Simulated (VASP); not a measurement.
# MnSe (Fm-3m) in VASP: a series of runs

Runs on MnSe. Level: PBEsol. Tasks: single point.

Program: VASP 6.6.1. These are calculated values, not measurements. Logs are shortened: lines on timing, memory, paths and dates and some standing lists are left out, and cuts for length are marked.

## (1) The cell of the first run

It takes space group Fm-3m (No. 225, cubic). Conventional cell: a = 4.881 Å, b = 4.881 Å, c = 4.881 Å, α = 90.00°, β = 90.00°, γ = 90.00°. Within 3.2 Å of Mn (site symmetry m-3m) lie 6 Se at 2.44 Å. Within 3.2 Å of Se (site symmetry m-3m) lie 6 Mn at 2.44 Å.

## (2) Single point, PBEsol

INCAR

```
PREC     = Accurate       # precision mode
ENCUT    = 500            # plane-wave cutoff, eV
EDIFF    = 1E-6           # SCF threshold, eV
ISMEAR   = 0              # smearing method
SIGMA    = 0.1            # smearing width, eV
LREAL    = F              # projectors in reciprocal space
LASPH    = T              # aspherical terms in the spheres
NELM     = 120            # most SCF steps
ALGO     = Normal         # electronic algorithm
ISIF     = 2              # what is computed and relaxed
LWAVE    = F              # write WAVECAR
LCHARG   = F              # write CHGCAR
GGA      = PS             # functional
NBANDS   = 16             # bands
GGA_COMPAT= F
```

KPOINTS

```
regular mesh
0
Gamma
  14 14 14
```

POSCAR

```
MnSe
1.0
    0.0000000000      2.4406726596      2.4406726596
    2.4406726596      0.0000000000      2.4406726596
    2.4406726596      2.4406726596      0.0000000000
Mn Se
1 1
Direct
    0.0000000000      0.0000000000      0.0000000000
    0.5000000000      0.5000000000      0.5000000000
```

Potentials or basis: VASP PAW PBE potentials, release 64 (Mn_pv, Se).

Run with:

```bash
$ cat potpaw_PBE.64/Mn_pv/POTCAR potpaw_PBE.64/Se/POTCAR > POTCAR
$ mpirun -np 1 vasp_std > vasp.out
```

OUTCAR:

```text
PREC = Accurate
   ENCUT = 500
   EDIFF = 1E-6
   ISMEAR = 0
   LREAL = F
   LASPH = T
   NELM = 120
   ISIF = 2
   GGA = PS

 ion  position               nearest neighbor table
   1  0.000  0.000  0.000-   2 2.44   2 2.44   2 2.44   2 2.44   2 2.44   2 2.44
   2  0.500  0.500  0.500-   1 2.44   1 2.44   1 2.44   1 2.44   1 2.44   1 2.44

  LATTYP: Found a face centered cubic cell.
 ALAT       =     4.8813453192

  Lattice vectors:

 A1 = (   0.0000000000,   2.4406726596,   2.4406726596)
 A2 = (   2.4406726596,   0.0000000000,   2.4406726596)
 A3 = (   2.4406726596,   2.4406726596,   0.0000000000)

Analysis of symmetry for initial positions (statically):
=====================================================================
 Subroutine PRICEL returns:
 Original cell was already a primitive cell.

 Routine SETGRP: Setting up the symmetry group for a
 face centered cubic supercell.

 Subroutine GETGRP returns: Found 48 space group operations
 (whereof 48 operations were pure point group operations)
 out of a pool of 48 trial point group operations.

The static configuration has the point symmetry O_h .

Analysis of symmetry for dynamics (positions and initial velocities):
=====================================================================
 Subroutine PRICEL returns:
 Original cell was already a primitive cell.

 Routine SETGRP: Setting up the symmetry group for a
 face centered cubic supercell.

 Subroutine GETGRP returns: Found 48 space group operations
 (whereof 48 operations were pure point group operations)
 out of a pool of 48 trial point group operations.

The dynamic configuration has the point symmetry O_h .

 Subroutine INISYM returns: Found 48 space group operations
 (whereof 48 operations are pure point group operations),
 and found     1 'primitive' translations

----------------------------------------------------------------------------------------

                                     Primitive cell

  volume of cell :      29.0776

  direct lattice vectors                    reciprocal lattice vectors
     0.000000000  2.440672660  2.440672660    -0.204861557  0.204861557  0.204861557
     2.440672660  0.000000000  2.440672660     0.204861557 -0.204861557  0.204861557
     2.440672660  2.440672660  0.000000000     0.204861557  0.204861557 -0.204861557

  length of vectors
     3.451632377  3.451632377  3.451632377     0.354830624  0.354830624  0.354830624

  position of ions in fractional coordinates (direct lattice)
     0.000000000  0.000000000  0.000000000
     0.500000000  0.500000000  0.500000000

  ion indices of the primitive-cell ions
   primitive index   ion index
                 1           1
                 2           2

----------------------------------------------------------------------------------------

 KPOINTS: regular mesh

Automatic generation of k-mesh.
 Grid dimensions read from file:
 generate k-points for:   14   14   14

 Generating k-lattice:

  Cartesian coordinates                     Fractional coordinates (reciprocal lattice)
    -0.014632968  0.014632968  0.014632968     0.071428571  0.000000000  0.000000000
     0.014632968 -0.014632968  0.014632968     0.000000000  0.071428571  0.000000000
     0.014632968  0.014632968 -0.014632968     0.000000000  0.000000000  0.071428571

  Length of vectors
     0.025345045  0.025345045  0.025345045

  Shift w.r.t. Gamma in fractional coordinates (k-lattice)
     0.000000000  0.000000000  0.000000000

 Subroutine IBZKPT returns following result:
 ===========================================

 Found    104 irreducible k-points:

 Following reciprocal coordinates:
            Coordinates               Weight
  0.000000  0.000000  0.000000      1.000000
  0.071429  0.000000  0.000000      8.000000
  0.142857  0.000000  0.000000      8.000000
  0.214286  0.000000  0.000000      8.000000
  0.285714  0.000000  0.000000      8.000000
  0.357143  0.000000  0.000000      8.000000
[... 16 lines left out ...]
  0.214286  0.142857  0.000000     24.000000
  0.285714  0.142857  0.000000     24.000000
 [... further k-points ...]
   k-points           NKPTS =    104   k-points in BZ     NKDIM =    104   number of bands    NBANDS=     16
   number of dos      NEDOS =    301   number of ions     NIONS =      2
   total plane-waves  NPLWV =  21952
   dimension x,y,z NGX =    28 NGY =   28 NGZ =   28
   dimension x,y,z NGXF=    56 NGYF=   56 NGZF=   56
   ions per type =               1   1
   NGX,Y,Z   is equivalent  to a cutoff of  13.49, 13.49, 13.49 a.u.
   NGXF,Y,Z  is equivalent  to a cutoff of  26.97, 26.97, 26.97 a.u.
 SYSTEM =  unknown system
   PREC   = accura    normal or accurate (medium, high low for compatibility)
   ISTART =      0    job   : 0-new  1-cont  2-samecut
   ICHARG =      2    charge: 1-file 2-atom 10-const
   ISPIN  =      1    spin polarized calculation?
   LNONCOLLINEAR =      F non collinear calculations
   LSORBIT =      F    spin-orbit coupling
   LASPH  =      T    aspherical Exc in radial PAW
   ENCUT  =  500.0 eV  36.75 Ry    6.06 a.u.   6.29  6.29  6.29*2*pi/ulx,y,z
   NELM   =    120;   NELMIN=  2; NELMDL= -5     # of ELM steps
   EDIFF  = 0.1E-05   stopping-criterion for ELM
   LREAL  =      F    real-space projection
[... 7 lines left out ...]
   TEBEG  =    0.0;   TEEND  =   0.0 temperature during run
   PSTRESS=    0.0 pullay stress
   NELECT =      19.0000    total number of electrons
   NUPDOWN=      -1.0000    fix difference up-down
   EMIN   =  10.00;   EMAX   =-10.00  energy-range for DOS
   EFERMI =   0.00;   METHOD = LEGACY
   ISMEAR =     0;   SIGMA  =   0.10  broadening in eV -4-tet -1-fermi 0-gaus
   EFERMI_NEDOS =   21; number of points for ismear=-14 and -15
   IALGO  =     38    algorithm
   IMIX   =      4    mixing-type and parameters
     AMIX     =   0.40;   BMIX     =  1.00
     AMIX_MAG =   1.60;   BMIX_MAG =  1.00
  volume/ion in A,a.u.               =      14.54        98.11
  Fermi-wavevector in a.u.,A,eV,Ry     =   1.420604  2.684553 27.458148  2.018117
  Thomas-Fermi vector in A             =   2.541502
   LORBIT       =      0    0 simple, 1 ext, 2 COOP (PROOUT), +10 PAW based schemes
   GGA     = PS    functional components
   LHFCALC =     F    Hartree Fock is set to
   AEXX    =    0.0000 exact exchange contribution
   IVDW    =     0    specifies the selected vdW correction
   LEPSILON=     F    determine dielectric tensor
   LRPA    =     F    only Hartree local field effects (RPA)
 non-spin polarized calculation
 Gauss-broadening in eV      SIGMA  =   0.10
  energy-cutoff  :      500.00
  volume of cell :       29.08
 maximum number of plane-waves:       754
 NGX is ok and might be reduce to    28
   NGX = 13   NGY = 13   NGZ = 13

 number of electron      19.0000003 magnetization

 Free energy of the ion-electron system (eV)
  ---------------------------------------------------
  ext. energy  EPLUGINS =         0.00000000
  ---------------------------------------------------
  free energy    TOTEN  =       -12.81543199 eV

  energy without entropy =      -12.77340721  energy(sigma->0) =      -12.79441960

 E-fermi :   8.6792     XC(G=0): -12.2067

 val. band max:        8.6760205329   @ k =  -0.4286   0.2857   0.0714
 cond. band min:       8.6807880303   @ k =  -0.4286   0.1429   0.0000
 fundamental gap:      0.0047674974
 Fermi energy:         8.6791547910

 k-point     1 :       0.0000    0.0000    0.0000
  band No.  band energies     occupation
      1     -38.9422      2.00000
      2     -38.9422      2.00000
      3     -38.9422      2.00000
      4      -7.7422      2.00000
      5       7.2319      2.00000
      6       7.2319      2.00000
[... 8 lines left out ...]
     15      19.1888      0.00000
     16      19.1888      0.00000

 k-point     2 :       0.0714    0.0000    0.0000
  band No.  band energies     occupation
      1     -38.9437      2.00000
      2     -38.9424      2.00000
      3     -38.9424      2.00000
      4      -7.6685      2.00000
      5       6.5214      2.00000
      6       6.6657      2.00000
[... 8 lines left out ...]
     15      19.1586      0.00000
     16      19.1586      0.00000

 k-point     3 :       0.1429    0.0000    0.0000
  band No.  band energies     occupation
      1     -38.9476      2.00000
      2     -38.9427      2.00000
      3     -38.9427      2.00000
      4      -7.4523      2.00000
      5       5.3056      2.00000
      6       5.9510      2.00000
[... 8 lines left out ...]
     15      18.8742      0.00000
     16      18.8742      0.00000

 k-point     4 :       0.2143    0.0000    0.0000
  band No.  band energies     occupation
      1     -38.9533      2.00000
      2     -38.9432      2.00000
      3     -38.9432      2.00000
      4      -7.1099      2.00000
      5       3.9574      2.00000
      6       5.3366      2.00000
[... 8 lines left out ...]
     15      18.0609      0.00000
     16      18.0609      0.00000

 k-point     5 :       0.2857    0.0000    0.0000
  band No.  band energies     occupation
      1     -38.9598      2.00000
      2     -38.9439      2.00000
      3     -38.9439      2.00000
      4      -6.6741      2.00000
      5       2.6607      2.00000
      6       4.8424      2.00000
[... 8 lines left out ...]
     15      17.0397      0.00000
     16      19.2220      0.00000

 k-point     6 :       0.3571    0.0000    0.0000
  band No.  band energies     occupation
      1     -38.9655      2.00000
      2     -38.9444      2.00000
      3     -38.9444      2.00000
      4      -6.2075      2.00000
      5       1.5488      2.00000
      6       4.4813      2.00000
[... 8 lines left out ...]
     15      16.1016      0.00000
     16      20.8754      0.00000
[... 267 lines left out ...]
 k-point    21 :      -0.0714    0.0714    0.0000
  band No.  band energies     occupation
      1     -38.9455      2.00000
      2     -38.9433      2.00000
      3     -38.9423      2.00000
      4      -7.5478      2.00000
      5       5.7724      2.00000
      6       6.1216      2.00000
[... 8 lines left out ...]
     15      18.8458      0.00000
     16      19.2708      0.00000

 k-point    22 :       0.1429    0.1429    0.0000
  band No.  band energies     occupation
      1     -38.9469      2.00000
      2     -38.9442      2.00000
      3     -38.9442      2.00000
      4      -7.3636      2.00000
      5       4.7675      2.00000
      6       6.1847      2.00000
[... 8 lines left out ...]
     15      18.1489      0.00000
     16      18.9966      0.00000

 k-point    23 :       0.2143    0.1429    0.0000
  band No.  band energies     occupation
      1     -38.9506      2.00000
      2     -38.9451      2.00000
      3     -38.9446      2.00000
      4      -7.1203      2.00000
      5       4.0405      2.00000
      6       5.6229      2.00000
[... 8 lines left out ...]
     15      17.0035      0.00000
     16      18.9390      0.00000

 k-point    24 :       0.2857    0.1429    0.0000
  band No.  band energies     occupation
      1     -38.9559      2.00000
      2     -38.9459      2.00000
      3     -38.9452      2.00000
      4      -6.7689      2.00000
      5       3.1876      2.00000
      6       4.9028      2.00000
[... 8 lines left out ...]
     15      17.4682      0.00000
     16      18.6112      0.00000

 [... further k-points ...]

------------------------ aborting loop because EDIFF is reached ----------------------------------------

  FORCE on cell =-STRESS in cart. coord.  units (eV):
  Direction    XX          YY          ZZ          XY          YZ          ZX
  --------------------------------------------------------------------------------------
  -------------------------------------------------------------------------------------
  Total        0.0625976      0.0625976      0.0625976      0.0000000     -0.0000000      0.0000000
  in kB        3.4491311      3.4491311      3.4491311      0.0000000     -0.0000000      0.0000000
  external PRESSURE =       3.4491311 kB  Pullay stress =       0.0000000 kB

 VOLUME and BASIS-vectors are now :
 -----------------------------------------------------------------------------
  energy-cutoff  :      500.00
  volume of cell :       29.08
      direct lattice vectors                 reciprocal lattice vectors
     0.000000000  2.440672660  2.440672660    -0.204861557  0.204861557  0.204861557
     2.440672660  0.000000000  2.440672660     0.204861557 -0.204861557  0.204861557
     2.440672660  2.440672660  0.000000000     0.204861557  0.204861557 -0.204861557

 POSITION                                       TOTAL-FORCE (eV/Angst)
 -----------------------------------------------------------------------------------
      0.00000      0.00000      0.00000         0.000000     -0.000000      0.000000
      2.44067      2.44067      2.44067        -0.000000      0.000000     -0.000000
 -----------------------------------------------------------------------------------
    total drift:                               -0.000000      0.000000      0.000000

  FREE ENERGIE OF THE ION-ELECTRON SYSTEM (eV)
  ---------------------------------------------------
  free  energy   TOTEN  =       -12.8154319880 eV

  energy  without entropy=      -12.7734072101  energy(sigma->0) =      -12.79441960
```

Wall time 48 s (1 thread of Intel Xeon 8481C, shared host); peak memory 0.19 GiB.

Results:

| Property | Result |
| --- | --- |
| Free energy | -12.8154 eV |
| Pressure | 0.3 GPa |
| Band gap on the k mesh | zero (an odd number of electrons rules out a gap without spin polarisation) |

Caveat: the PAW data sets were made with another functional, which shifts forces and pressure a little; an odd number of electrons without spin polarisation forces a metal; a magnetic or distorted state may lie lower; the run has no spin polarisation; semilocal functionals often make such compounds metallic where correlation or magnetic order opens a gap, which also shifts bond lengths. Spin polarisation is off, so any magnetic state and its effect on volume and gap are missing.

## (3) Single point, PBEsol

This run uses another cell than the first one, of 20.12 Å³/atom.

INCAR

```
ALGO = Normal
EDIFF = 1E-6
ENCUT = 500
GGA = PS
GGA_COMPAT = F
ISIF = 2
ISMEAR = 0
LASPH = T
LCHARG = F
LREAL = F
LWAVE = F
NBANDS = 16
NELM = 120
PREC = Accurate
SIGMA = 0.1
```

KPOINTS

```
k-points
0
Gamma
  6 6 6
```

POSCAR

```
MnSe
1.0
    0.0000000000      2.7200000000      2.7200000000
    2.7200000000      0.0000000000      2.7200000000
    2.7200000000      2.7200000000      0.0000000000
Mn Se
1 1
Direct
    0.0000000000      0.0000000000      0.0000000000
    0.5000000000      0.5000000000      0.5000000000
```

Potentials or basis: VASP PAW PBE potentials, release 64 (Mn_pv, Se).

Run with:

```bash
$ cat potpaw_PBE.64/Mn_pv/POTCAR potpaw_PBE.64/Se/POTCAR > POTCAR
$ mpirun -np 1 vasp_std > vasp.out
```

Wall time 21 s (1 thread of Intel Xeon (Emerald Rapids), shared host); peak memory 0.15 GiB.

The run converged. Its results:

```yaml
Free_energy: -11.7769 eV
Pressure: -21.9 GPa
Band_gap_on_the_k_mesh: zero (an odd number of electrons rules out a gap without spin polarisation)
```

Levels at points of the mesh, in eV from the Fermi level:
```
           k point  band 6  band 7  band 8  band 9  band 10  band 11  band 12  band 13
(0.00, 0.00, 0.00)   -1.17   -1.17   -0.73   -0.73    -0.73    -0.71    -0.71     1.92
(0.50, 0.00, 0.00)   -3.20   -3.20   -0.14   -0.14     0.07     2.08     2.08     3.21
(0.50, 0.50, 0.00)   -2.78   -2.78   -1.42   -0.43     0.03     0.03     0.21     1.53
```

Caveat: the cell stands under tension; the PAW data sets were made with another functional, which shifts forces and pressure a little; an odd number of electrons without spin polarisation forces a metal; a magnetic or distorted state may lie lower; the run has no spin polarisation; semilocal functionals often make such compounds metallic where correlation or magnetic order opens a gap, which also shifts bond lengths. Spin polarisation is off, so any magnetic state and its effect on volume and gap are missing.
